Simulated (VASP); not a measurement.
# SmMg3 (Fm-3m) in VASP: single point with PBE

Aim: the single point of SmMg3 with PBE.

All numbers are computed with VASP 6.6.1; they aren't measurements. Logs are shortened: lines on timing, memory, paths and dates and some standing lists are left out, and cuts for length are marked.

### 1 Starting point

The structure is cubic, space group Fm-3m (No. 225). Conventional cell: a = 7.371 Å, b = 7.371 Å, c = 7.371 Å, α = 90.00°, β = 90.00°, γ = 90.00°. Sm (site symmetry m-3m) has 8 Mg at 3.19 Å as nearest neighbours. Mg (site symmetry m-3m) has 8 Mg at 3.19 Å as nearest neighbours. Around Mg (site symmetry -43m) lie 4 Sm at 3.19 Å and 4 Mg at 3.19 Å.

### 2 Single point, PBE, collinear spin, typed start

File INCAR:

```
SYSTEM = SmMg3
PREC = Accurate ; ENCUT = 520
EDIFF = 1E-6 ; ISMEAR = -1
SIGMA = 0.03 ; LREAL = .FALSE.
LASPH = .TRUE. ; NELM = 150
ALGO = Fast ; ISIF = 2
LWAVE = .FALSE. ; LCHARG = .FALSE.
ISPIN = 2 ; MAGMOM = 5 0 0 0
LORBIT = 11 ; LMAXMIX = 6
GGA = PE ; NBANDS = 23
```

File KPOINTS:

```
regular mesh
0
G
  9 9 9
  0 0 0
```

File POSCAR:

```
SmMg3
1.0
    0.0000000000      3.6855000000      3.6855000000
    3.6855000000      0.0000000000      3.6855000000
    3.6855000000      3.6855000000      0.0000000000
Sm Mg
1 3
Direct
    0.0000000000      0.0000000000      0.0000000000
    0.5000000000      0.5000000000      0.5000000000
    0.2500000000      0.2500000000      0.2500000000
    0.7500000000      0.7500000000      0.7500000000
```

Potentials or basis: VASP PAW PBE potentials, release 64 (Sm, Mg).

On the command line:

```sh
$ cat potpaw_PBE.64/Sm/POTCAR potpaw_PBE.64/Mg/POTCAR > POTCAR
$ mpirun -np 1 vasp_std > vasp.out
```

OUTCAR:

```text
SYSTEM = SmMg3
   PREC = Accurate
   ENCUT = 520
   EDIFF = 1E-6
   ISMEAR = -1
   LREAL = .FALSE.
   LASPH = .TRUE.
   NELM = 150
   ISIF = 2
   ISPIN = 2
   LORBIT = 11
   GGA = PE

 ion  position               nearest neighbor table
   1  0.000  0.000  0.000-   4 3.19   4 3.19   4 3.19   3 3.19   3 3.19   3 3.19   4 3.19   3 3.19

   2  0.500  0.500  0.500-   3 3.19   3 3.19   3 3.19   4 3.19   4 3.19   4 3.19   4 3.19   3 3.19

   3  0.250  0.250  0.250-   1 3.19   1 3.19   1 3.19   2 3.19   2 3.19   2 3.19   2 3.19   1 3.19

   4  0.750  0.750  0.750-   2 3.19   2 3.19   2 3.19   1 3.19   1 3.19   1 3.19   2 3.19   1 3.19

  LATTYP: Found a face centered cubic cell.
 ALAT       =     7.3710000000

  Lattice vectors:

 A1 = (   0.0000000000,   3.6855000000,   3.6855000000)
 A2 = (   3.6855000000,   0.0000000000,   3.6855000000)
 A3 = (   3.6855000000,   3.6855000000,   0.0000000000)

Analysis of symmetry for initial positions (statically):
=====================================================================
 Subroutine PRICEL returns:
 Original cell was already a primitive cell.

 Routine SETGRP: Setting up the symmetry group for a
 face centered cubic supercell.

 Subroutine GETGRP returns: Found 48 space group operations
 (whereof 48 operations were pure point group operations)
 out of a pool of 48 trial point group operations.

The static configuration has the point symmetry O_h .

Analysis of symmetry for dynamics (positions and initial velocities):
=====================================================================
 Subroutine PRICEL returns:
 Original cell was already a primitive cell.

 Routine SETGRP: Setting up the symmetry group for a
 face centered cubic supercell.

 Subroutine GETGRP returns: Found 48 space group operations
 (whereof 48 operations were pure point group operations)
 out of a pool of 48 trial point group operations.

The dynamic configuration has the point symmetry O_h .

Analysis of structural, dynamic, and magnetic symmetry:
=====================================================================
 Subroutine PRICEL returns:
 Original cell was already a primitive cell.

 Routine SETGRP: Setting up the symmetry group for a
 face centered cubic supercell.

 Subroutine GETGRP returns: Found 48 space group operations
 (whereof 48 operations were pure point group operations)
 out of a pool of 48 trial point group operations.

The overall configuration has the point symmetry O_h .

 Subroutine INISYM returns: Found 48 space group operations
 (whereof 48 operations are pure point group operations),
 and found     1 'primitive' translations

----------------------------------------------------------------------------------------

                                     Primitive cell

  volume of cell :     100.1196

  direct lattice vectors                    reciprocal lattice vectors
     0.000000000  3.685500000  3.685500000    -0.135666802  0.135666802  0.135666802
     3.685500000  0.000000000  3.685500000     0.135666802 -0.135666802  0.135666802
     3.685500000  3.685500000  0.000000000     0.135666802  0.135666802 -0.135666802

  length of vectors
     5.212084084  5.212084084  5.212084084     0.234981795  0.234981795  0.234981795

  position of ions in fractional coordinates (direct lattice)
     0.000000000  0.000000000  0.000000000
     0.500000000  0.500000000  0.500000000
     0.250000000  0.250000000  0.250000000
     0.750000000  0.750000000  0.750000000

  ion indices of the primitive-cell ions
   primitive index   ion index
                 1           1
                 2           2
                 3           3
                 4           4

----------------------------------------------------------------------------------------

 KPOINTS: regular mesh

Automatic generation of k-mesh.
 Grid dimensions read from file:
 generate k-points for:    9    9    9

 Generating k-lattice:

  Cartesian coordinates                     Fractional coordinates (reciprocal lattice)
    -0.015074089  0.015074089  0.015074089     0.111111111  0.000000000  0.000000000
     0.015074089 -0.015074089  0.015074089     0.000000000  0.111111111  0.000000000
     0.015074089  0.015074089 -0.015074089     0.000000000  0.000000000  0.111111111

  Length of vectors
     0.026109088  0.026109088  0.026109088

  Shift w.r.t. Gamma in fractional coordinates (k-lattice)
     0.000000000  0.000000000  0.000000000

 Subroutine IBZKPT returns following result:
 ===========================================

 Found     35 irreducible k-points:

 Following reciprocal coordinates:
            Coordinates               Weight
  0.000000  0.000000  0.000000      1.000000
  0.111111  0.000000  0.000000      8.000000
  0.222222  0.000000  0.000000      8.000000
  0.333333  0.000000  0.000000      8.000000
  0.444444  0.000000  0.000000      8.000000
  0.111111  0.111111  0.000000      6.000000
[... 16 lines left out ...]
 -0.333333  0.333333  0.000000     12.000000
  0.444444  0.444444  0.000000      6.000000
 [... further k-points ...]
   k-points           NKPTS =     35   k-points in BZ     NKDIM =     35   number of bands    NBANDS=     23
   number of dos      NEDOS =    301   number of ions     NIONS =      4
   total plane-waves  NPLWV =  64000
   dimension x,y,z NGX =    40 NGY =   40 NGZ =   40
   dimension x,y,z NGXF=    80 NGYF=   80 NGZF=   80
   ions per type =               1   3
   NGX,Y,Z   is equivalent  to a cutoff of  12.76, 12.76, 12.76 a.u.
   NGXF,Y,Z  is equivalent  to a cutoff of  25.52, 25.52, 25.52 a.u.
 SYSTEM =  SmMg3
   PREC   = accura    normal or accurate (medium, high low for compatibility)
   ISTART =      0    job   : 0-new  1-cont  2-samecut
   ICHARG =      2    charge: 1-file 2-atom 10-const
   ISPIN  =      2    spin polarized calculation?
   LNONCOLLINEAR =      F non collinear calculations
   LSORBIT =      F    spin-orbit coupling
   LASPH  =      T    aspherical Exc in radial PAW
   ENCUT  =  520.0 eV  38.22 Ry    6.18 a.u.   9.69  9.69  9.69*2*pi/ulx,y,z
   NELM   =    150;   NELMIN=  2; NELMDL= -5     # of ELM steps
   EDIFF  = 0.1E-05   stopping-criterion for ELM
   LREAL  =      F    real-space projection
   EDIFFG = 0.1E-04   stopping-criterion for IOM
   NSW    =      0    number of steps for IOM
   IBRION =     -1    ionic relax: 0-MD 1-quasi-New 2-CG
   NFREE  =      0    steps in history (QN), initial steepest desc. (CG)
   ISIF   =      2    stress and relaxation
   ISYM   =      2    0-nonsym 1-usesym 2-fastsym
   POTIM  = 0.5000    time-step for ionic-motion
   TEBEG  =    0.0;   TEEND  =   0.0 temperature during run
   PSTRESS=    0.0 pullay stress
   NELECT =      22.0000    total number of electrons
   NUPDOWN=      -1.0000    fix difference up-down
   EMIN   =  10.00;   EMAX   =-10.00  energy-range for DOS
   EFERMI =   0.00;   METHOD = LEGACY
   ISMEAR =    -1;   SIGMA  =   0.03  broadening in eV -4-tet -1-fermi 0-gaus
   EFERMI_NEDOS =   21; number of points for ismear=-14 and -15
   IALGO  =     68    algorithm
   IMIX   =      4    mixing-type and parameters
     AMIX     =   0.40;   BMIX     =  1.00
     AMIX_MAG =   1.60;   BMIX_MAG =  1.00
  volume/ion in A,a.u.               =      25.03       168.91
  Fermi-wavevector in a.u.,A,eV,Ry     =   0.987892  1.866845 13.278332  0.975930
  Thomas-Fermi vector in A             =   2.119379
   LORBIT       =     11    0 simple, 1 ext, 2 COOP (PROOUT), +10 PAW based schemes
   GGA     = PE    functional components
   LHFCALC =     F    Hartree Fock is set to
   AEXX    =    0.0000 exact exchange contribution
   IVDW    =     0    specifies the selected vdW correction
   LEPSILON=     F    determine dielectric tensor
   LRPA    =     F    only Hartree local field effects (RPA)
 spin polarized calculation
 RMM-DIIS sequential band-by-band and
  energy-cutoff  :      520.00
  volume of cell :      100.12
 maximum number of plane-waves:      2733
   NGX = 19   NGY = 19   NGZ = 19

 number of electron      22.0000000 magnetization       5.8981038

 Free energy of the ion-electron system (eV)
  ---------------------------------------------------
  ext. energy  EPLUGINS =         0.00000000
  ---------------------------------------------------
  free energy    TOTEN  =       -14.20451230 eV

  energy without entropy =      -14.17607746  energy(sigma->0) =      -14.19029488

 E-fermi :   2.6231     XC(G=0):  -9.0154

 val. band max:        2.6226183929   @ k =   0.2222   0.0000   0.0000
 cond. band min:       2.6281584549   @ k =  -0.2222   0.2222   0.0000
 fundamental gap:      0.0055400619
 Fermi energy:         2.6230995364

 spin component 1

 k-point     1 :       0.0000    0.0000    0.0000
  band No.  band energies     occupation
      1     -37.2767      1.00000
      2     -16.9103      1.00000
      3     -16.9103      1.00000
      4     -16.9103      1.00000
      5      -3.3640      1.00000
      6       1.9833      1.00000
[... 613 lines left out ...]
     22       9.2192      0.00000
     23       9.2514      0.00000

 [... further k-points ...]

 spin component 2

 k-point     1 :       0.0000    0.0000    0.0000
  band No.  band energies     occupation
      1     -34.6946      1.00000
      2     -15.0356      1.00000
      3     -15.0356      1.00000
      4     -15.0356      1.00000
      5      -3.2227      1.00000
      6       2.5119      0.97602
[... 613 lines left out ...]
     22       9.3725      0.00000
     23       9.4048      0.00000

 [... further k-points ...]

------------------------ aborting loop because EDIFF is reached ----------------------------------------

  FORCE on cell =-STRESS in cart. coord.  units (eV):
  Direction    XX          YY          ZZ          XY          YZ          ZX
  --------------------------------------------------------------------------------------
  -------------------------------------------------------------------------------------
  Total        0.7486661      0.7486661      0.7486661      0.0000000     -0.0000000      0.0000000
  in kB       11.9806265     11.9806265     11.9806265      0.0000000     -0.0000000      0.0000000
  external PRESSURE =      11.9806265 kB  Pullay stress =       0.0000000 kB

 VOLUME and BASIS-vectors are now :
 -----------------------------------------------------------------------------
  energy-cutoff  :      520.00
  volume of cell :      100.12
      direct lattice vectors                 reciprocal lattice vectors
     0.000000000  3.685500000  3.685500000    -0.135666802  0.135666802  0.135666802
     3.685500000  0.000000000  3.685500000     0.135666802 -0.135666802  0.135666802
     3.685500000  3.685500000  0.000000000     0.135666802  0.135666802 -0.135666802

 POSITION                                       TOTAL-FORCE (eV/Angst)
 -----------------------------------------------------------------------------------
      0.00000      0.00000      0.00000         0.000000      0.000000      0.000000
      3.68550      3.68550      3.68550         0.000000      0.000000      0.000000
      1.84275      1.84275      1.84275        -0.000000     -0.000000      0.000000
      5.52825      5.52825      5.52825         0.000000      0.000000     -0.000000
 -----------------------------------------------------------------------------------
    total drift:                               -0.000000      0.000000     -0.000000

  FREE ENERGIE OF THE ION-ELECTRON SYSTEM (eV)
  ---------------------------------------------------
  free  energy   TOTEN  =       -14.2045123015 eV

  energy  without entropy=      -14.1760774626  energy(sigma->0) =      -14.19029488

 total charge

# of ion       s       p       d       f       tot
--------------------------------------------------
    1        2.039   5.636   0.483   5.503  13.662
    2        0.197   0.135   0.009   0.000   0.341
    3        0.237   0.128   0.010   0.000   0.375
    4        0.237   0.128   0.010   0.000   0.375
--------------------------------------------------
tot          2.711   6.027   0.512   5.503  14.753

 magnetization (x)

# of ion       s       p       d       f       tot
--------------------------------------------------
    1       -0.015  -0.094   0.100   5.487   5.478
    2       -0.006  -0.006   0.001   0.000  -0.011
    3       -0.002   0.006   0.001   0.000   0.005
    4       -0.002   0.006   0.001   0.000   0.005
--------------------------------------------------
tot         -0.024  -0.088   0.103   5.487   5.477
```

It took 5.4 min on 1 thread of AMD EPYC 9R45 (Zen 5), shared host; peak memory 0.35 GiB.

Results:

```yaml
Free_energy: -14.2045 eV
Pressure: 1.2 GPa
Band_gap_on_the_k_mesh: none (metal or under the smearing width)
Net_moment: 5.90 μB per cell
Site_moments: Sm +5.48; Mg -0.01, +0.01 μB
Valence_electrons_inside_the_program's_atomic_spheres: Sm 13.66; Mg 0.34, 0.38
```

Levels at points of the mesh, in eV from the Fermi level:
Spin up:
```csv
k point,band 11,band 12,band 13,band 14,band 15,band 16,band 17,band 18
"(0.00, 0.00, 0.00)",-0.40,-0.40,0.01,0.01,0.01,1.23,1.23,2.59
```
Spin down:
| k point | band 6 | band 7 | band 8 | band 9 | band 10 | band 11 |
| --- | --- | --- | --- | --- | --- | --- |
| (0.00, 0.00, 0.00) | -0.11 | -0.11 | -0.11 | 1.74 | 1.74 | 2.05 |

Caveat: the magnetic or orbital state may not be the lowest; spin-orbit coupling is left out, which moves the levels of the heavy elements; without U or exact exchange the f levels are misplaced, which can shift volumes. The state reached can hang on the start; a lower one may exist.
